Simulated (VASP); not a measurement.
# BiPd3 (P1) in VASP: single point with PBEsol

Aim: the single point of BiPd3 with PBEsol.

Program: VASP 6.6.1. These are calculated values, not measurements. Logs are shortened: lines on timing, memory, paths and dates and some standing lists are left out, and cuts for length are marked.

## 1. The cell of the first run

The typed cell holds 4 atoms: a = 4.615 Å, b = 4.615 Å, c = 4.615 Å, α = 60.00°, β = 60.00°, γ = 60.00°.

## 2. Single point, PBEsol

Input file INCAR:

```
PREC = Accurate ; ENCUT = 520
EDIFF = 1E-6 ; ISMEAR = 1
SIGMA = 0.1 ; LREAL = F
LASPH = T ; NELM = 100
ALGO = Normal ; ISIF = 2
LWAVE = F ; LCHARG = F
GGA = PS ; NBANDS = 30
```

Input file KPOINTS:

```
Automatic mesh
0
Gamma
  5 5 5
```

Input file POSCAR:

```
BiPd3
1.0
    0.0000000000      3.2630863800      3.2630863800
    3.2630863800      0.0000000000      3.2630863800
    3.2630863800      3.2630863800      0.0000000000
Bi Pd
1 3
Direct
    0.4951940887      0.4676462280      0.5265501446
    0.7420011262      0.7496374264      0.7479313355
    0.2468374266      0.2089605151      0.2799592862
   -0.0184487202      0.0055867266      0.0102274124
```

Potentials or basis: VASP PAW PBE potentials, release 64 (Bi_d, Pd).

The run is started by

```console
> cat potpaw_PBE.64/Bi_d/POTCAR potpaw_PBE.64/Pd/POTCAR > POTCAR
> mpirun -np 1 vasp_std > vasp.out
```

OUTCAR:

```text
PREC = Accurate
   ENCUT = 520
   EDIFF = 1E-6
   ISMEAR = 1
   LREAL = F
   LASPH = T
   NELM = 100
   ISIF = 2
   GGA = PS

 ion  position               nearest neighbor table
   1  0.495  0.468  0.527-   2 2.71   3 2.79   2 2.83   3 2.83   3 2.84   3 2.84   2 2.84   2 2.94
                             4 3.17   4 3.19   4 3.20   4 3.34   4 3.34   4 3.36
   2  0.742  0.750  0.748-   1 2.71   4 2.78   4 2.80   1 2.83   1 2.84   4 2.86   4 2.87   1 2.94
                             3 3.15   3 3.15   3 3.24   3 3.30   3 3.38   3 3.39
   3  0.247  0.209  0.280-   4 2.76   4 2.77   4 2.79   1 2.79   1 2.83   1 2.84   1 2.84   4 3.00
                             2 3.15   2 3.15   2 3.24   2 3.30   2 3.38   2 3.39
   4  0.982  0.006  0.010-   3 2.76   3 2.77   2 2.78   3 2.79   2 2.80   2 2.86   2 2.87   3 3.00
                             1 3.17   1 3.19   1 3.20   1 3.34   1 3.34   1 3.36

  LATTYP: Found a face centered cubic cell.
 ALAT       =     6.5261727600

  Lattice vectors:

 A1 = (   0.0000000000,   3.2630863800,   3.2630863800)
 A2 = (   3.2630863800,   0.0000000000,   3.2630863800)
 A3 = (   3.2630863800,   3.2630863800,   0.0000000000)

Analysis of symmetry for initial positions (statically):
=====================================================================
 Subroutine PRICEL returns:
 Original cell was already a primitive cell.

 Routine SETGRP: Setting up the symmetry group for a
 face centered cubic supercell.

 Subroutine GETGRP returns: Found  1 space group operations
 (whereof  1 operations were pure point group operations)
 out of a pool of 48 trial point group operations.

The static configuration has the point symmetry C_1 .

Analysis of symmetry for dynamics (positions and initial velocities):
=====================================================================
 Subroutine PRICEL returns:
 Original cell was already a primitive cell.

 Routine SETGRP: Setting up the symmetry group for a
 face centered cubic supercell.

 Subroutine GETGRP returns: Found  1 space group operations
 (whereof  1 operations were pure point group operations)
 out of a pool of 48 trial point group operations.

The dynamic configuration has the point symmetry C_1 .

 Subroutine INISYM returns: Found  1 space group operations
 (whereof  1 operations are pure point group operations),
 and found     1 'primitive' translations

----------------------------------------------------------------------------------------

                                     Primitive cell

  volume of cell :      69.4889

  direct lattice vectors                    reciprocal lattice vectors
     0.000000000  3.263086380  3.263086380    -0.153229165  0.153229165  0.153229165
     3.263086380  0.000000000  3.263086380     0.153229165 -0.153229165  0.153229165
     3.263086380  3.263086380  0.000000000     0.153229165  0.153229165 -0.153229165

  length of vectors
     4.614701014  4.614701014  4.614701014     0.265400698  0.265400698  0.265400698

  position of ions in fractional coordinates (direct lattice)
     0.495194089  0.467646228  0.526550145
     0.742001126  0.749637426  0.747931335
     0.246837427  0.208960515  0.279959286
     0.981551280  0.005586727  0.010227412

  ion indices of the primitive-cell ions
   primitive index   ion index
                 1           1
                 2           2
                 3           3
                 4           4

----------------------------------------------------------------------------------------

 KPOINTS: Automatic mesh

Automatic generation of k-mesh.
 Grid dimensions read from file:
 generate k-points for:    5    5    5

 Generating k-lattice:

  Cartesian coordinates                     Fractional coordinates (reciprocal lattice)
    -0.030645833  0.030645833  0.030645833     0.200000000  0.000000000  0.000000000
     0.030645833 -0.030645833  0.030645833     0.000000000  0.200000000  0.000000000
     0.030645833  0.030645833 -0.030645833     0.000000000  0.000000000  0.200000000

  Length of vectors
     0.053080140  0.053080140  0.053080140

  Shift w.r.t. Gamma in fractional coordinates (k-lattice)
     0.000000000  0.000000000  0.000000000

 Subroutine IBZKPT returns following result:
 ===========================================

 Found     63 irreducible k-points:

 Following reciprocal coordinates:
            Coordinates               Weight
  0.000000  0.000000  0.000000      1.000000
  0.200000  0.000000  0.000000      2.000000
  0.000000  0.200000  0.000000      2.000000
  0.000000  0.000000  0.200000      2.000000
  0.200000  0.200000  0.200000      2.000000
  0.400000  0.000000  0.000000      2.000000
[... 16 lines left out ...]
  0.200000  0.400000  0.400000      2.000000
  0.400000  0.000000  0.200000      2.000000
 [... further k-points ...]
   k-points           NKPTS =     63   k-points in BZ     NKDIM =     63   number of bands    NBANDS=     30
   number of dos      NEDOS =    301   number of ions     NIONS =      4
   total plane-waves  NPLWV =  46656
   dimension x,y,z NGX =    36 NGY =   36 NGZ =   36
   dimension x,y,z NGXF=    72 NGYF=   72 NGZF=   72
   ions per type =               1   3
   NGX,Y,Z   is equivalent  to a cutoff of  12.97, 12.97, 12.97 a.u.
   NGXF,Y,Z  is equivalent  to a cutoff of  25.94, 25.94, 25.94 a.u.
 SYSTEM =  unknown system
   PREC   = accura    normal or accurate (medium, high low for compatibility)
   ISTART =      0    job   : 0-new  1-cont  2-samecut
   ICHARG =      2    charge: 1-file 2-atom 10-const
   ISPIN  =      1    spin polarized calculation?
   LNONCOLLINEAR =      F non collinear calculations
   LSORBIT =      F    spin-orbit coupling
   LASPH  =      T    aspherical Exc in radial PAW
   ENCUT  =  520.0 eV  38.22 Ry    6.18 a.u.   8.58  8.58  8.58*2*pi/ulx,y,z
   NELM   =    100;   NELMIN=  2; NELMDL= -5     # of ELM steps
   EDIFF  = 0.1E-05   stopping-criterion for ELM
   LREAL  =      F    real-space projection
   EDIFFG = 0.1E-04   stopping-criterion for IOM
   NSW    =      0    number of steps for IOM
   IBRION =     -1    ionic relax: 0-MD 1-quasi-New 2-CG
   NFREE  =      0    steps in history (QN), initial steepest desc. (CG)
   ISIF   =      2    stress and relaxation
   ISYM   =      2    0-nonsym 1-usesym 2-fastsym
   POTIM  = 0.5000    time-step for ionic-motion
   TEBEG  =    0.0;   TEEND  =   0.0 temperature during run
   PSTRESS=    0.0 pullay stress
   NELECT =      45.0000    total number of electrons
   NUPDOWN=      -1.0000    fix difference up-down
   EMIN   =  10.00;   EMAX   =-10.00  energy-range for DOS
   EFERMI =   0.00;   METHOD = LEGACY
   ISMEAR =     1;   SIGMA  =   0.10  broadening in eV -4-tet -1-fermi 0-gaus
   EFERMI_NEDOS =   21; number of points for ismear=-14 and -15
   IALGO  =     38    algorithm
   IMIX   =      4    mixing-type and parameters
     AMIX     =   0.40;   BMIX     =  1.00
     AMIX_MAG =   1.60;   BMIX_MAG =  1.00
  volume/ion in A,a.u.               =      17.37       117.23
  Fermi-wavevector in a.u.,A,eV,Ry     =   1.416360  2.676533 27.294330  2.006077
  Thomas-Fermi vector in A             =   2.537703
   LORBIT       =      0    0 simple, 1 ext, 2 COOP (PROOUT), +10 PAW based schemes
   GGA     = PS    functional components
   LHFCALC =     F    Hartree Fock is set to
   AEXX    =    0.0000 exact exchange contribution
   IVDW    =     0    specifies the selected vdW correction
   LEPSILON=     F    determine dielectric tensor
   LRPA    =     F    only Hartree local field effects (RPA)
 non-spin polarized calculation
 Methfessel and Paxton  Order N= 1 SIGMA  =   0.10
  energy-cutoff  :      520.00
  volume of cell :       69.49
 maximum number of plane-waves:      1893
 NGX is ok and might be reduce to    36
   NGX = 17   NGY = 17   NGZ = 17

 number of electron      45.0000001 magnetization

 Free energy of the ion-electron system (eV)
  ---------------------------------------------------
  ext. energy  EPLUGINS =         0.00000000
  ---------------------------------------------------
  free energy    TOTEN  =       -23.00705820 eV

  energy without entropy =      -23.00385195  energy(sigma->0) =      -23.00598945

 E-fermi :   9.7639     XC(G=0): -12.6813

 val. band max:        9.7620939706   @ k =   0.4000   0.2000   0.4000
 cond. band min:       9.7645224880   @ k =   0.4000   0.2000   0.0000
 fundamental gap:      0.0024285173
 Fermi energy:         9.7638916263

 k-point     1 :       0.0000    0.0000    0.0000
  band No.  band energies     occupation
      1     -12.8479      2.00000
      2     -12.8409      2.00000
      3     -12.8394      2.00000
      4     -12.8059      2.00000
      5     -12.8058      2.00000
      6      -2.4022      2.00000
[... 22 lines left out ...]
     29      15.9586      0.00000
     30      16.9451      0.00000

 k-point     2 :       0.2000    0.0000    0.0000
  band No.  band energies     occupation
      1     -12.8478      2.00000
      2     -12.8416      2.00000
      3     -12.8385      2.00000
      4     -12.8044      2.00000
      5     -12.8043      2.00000
      6      -2.1466      2.00000
[... 22 lines left out ...]
     29      16.4333      0.00000
     30      17.7683      0.00000

 k-point     3 :       0.0000    0.2000    0.0000
  band No.  band energies     occupation
      1     -12.8502      2.00000
      2     -12.8405      2.00000
      3     -12.8387      2.00000
      4     -12.8044      2.00000
      5     -12.8042      2.00000
      6      -2.1402      2.00000
[... 22 lines left out ...]
     29      16.4033      0.00000
     30      17.7504      0.00000

 k-point     4 :       0.0000    0.0000    0.2000
  band No.  band energies     occupation
      1     -12.8474      2.00000
      2     -12.8400      2.00000
      3     -12.8397      2.00000
      4     -12.8044      2.00000
      5     -12.8043      2.00000
      6      -2.1511      2.00000
[... 616 lines left out ...]
     29      17.8974      0.00000
     30      19.6031      0.00000

 k-point    23 :       0.2000    0.4000    0.4000
  band No.  band energies     occupation
      1     -12.8507      2.00000
      2     -12.8396      2.00000
      3     -12.8380      2.00000
      4     -12.8044      2.00000
      5     -12.8007      2.00000
      6      -1.6805      2.00000
[... 22 lines left out ...]
     29      17.8807      0.00000
     30      19.6608      0.00000

 k-point    24 :       0.4000    0.0000    0.2000
  band No.  band energies     occupation
      1     -12.8509      2.00000
      2     -12.8406      2.00000
      3     -12.8365      2.00000
      4     -12.8044      2.00000
      5     -12.8006      2.00000
      6      -1.6809      2.00000
[... 22 lines left out ...]
     29      17.8486      0.00000
     30      19.7525      0.00000

 [... further k-points ...]

------------------------ aborting loop because EDIFF is reached ----------------------------------------

  FORCE on cell =-STRESS in cart. coord.  units (eV):
  Direction    XX          YY          ZZ          XY          YZ          ZX
  --------------------------------------------------------------------------------------
  -------------------------------------------------------------------------------------
  Total       -1.3458070     -1.3235439     -1.3128700     -0.0727360     -0.1949024      0.0605774
  in kB      -31.0297068    -30.5163954    -30.2702913     -1.6770427     -4.4937828      1.3967077
  external PRESSURE =     -30.6054645 kB  Pullay stress =       0.0000000 kB

 VOLUME and BASIS-vectors are now :
 -----------------------------------------------------------------------------
  energy-cutoff  :      520.00
  volume of cell :       69.49
      direct lattice vectors                 reciprocal lattice vectors
     0.000000000  3.263086380  3.263086380    -0.153229165  0.153229165  0.153229165
     3.263086380  0.000000000  3.263086380     0.153229165 -0.153229165  0.153229165
     3.263086380  3.263086380  0.000000000     0.153229165  0.153229165 -0.153229165

 POSITION                                       TOTAL-FORCE (eV/Angst)
 -----------------------------------------------------------------------------------
      3.24415      3.33404      3.14183         0.160541     -0.352282      0.291693
      4.88670      4.86178      4.86735         0.004898      0.376537     -0.365641
      1.59539      1.71898      1.48731         0.151758     -0.294861      0.270893
      0.05160      3.23626      3.22112        -0.317197      0.270607     -0.196945
 -----------------------------------------------------------------------------------
    total drift:                               -0.000134      0.000363     -0.000242

  FREE ENERGIE OF THE ION-ELECTRON SYSTEM (eV)
  ---------------------------------------------------
  free  energy   TOTEN  =       -23.0070582015 eV

  energy  without entropy=      -23.0038519478  energy(sigma->0) =      -23.00598945
```

Wall time 2.3 min (1 thread of Oxide Virtual Turin-like, shared host); peak memory 0.24 GiB.

What came out:

| Property | Result |
| --- | --- |
| Free energy | -23.0071 eV |
| Pressure | -3.1 GPa |
| Largest force | 0.525 eV/Å |
| Band gap on the k mesh | zero (an odd number of electrons rules out a gap without spin polarisation) |

Forces in eV/Å, atoms in the order of the input:
```
Bi   0.161 -0.352  0.292
Pd   0.005  0.377 -0.366
Pd   0.152 -0.295  0.271
Pd  -0.317  0.271 -0.197
```

Levels at points of the mesh, in eV from the Fermi level:
| k point | band 18 | band 19 | band 20 | band 21 | band 22 | band 23 | band 24 | band 25 | band 26 | band 27 |
| --- | --- | --- | --- | --- | --- | --- | --- | --- | --- | --- |
| (0.00, 0.00, 0.00) | -1.11 | -1.10 | -1.00 | -0.99 | -0.65 | 2.85 | 2.94 | 2.99 | 5.62 | 5.80 |

Caveat: the cell stands under tension; the PAW data sets were made with another functional, which shifts forces and pressure a little; spin-orbit coupling is left out, which moves the levels of the heavy elements.
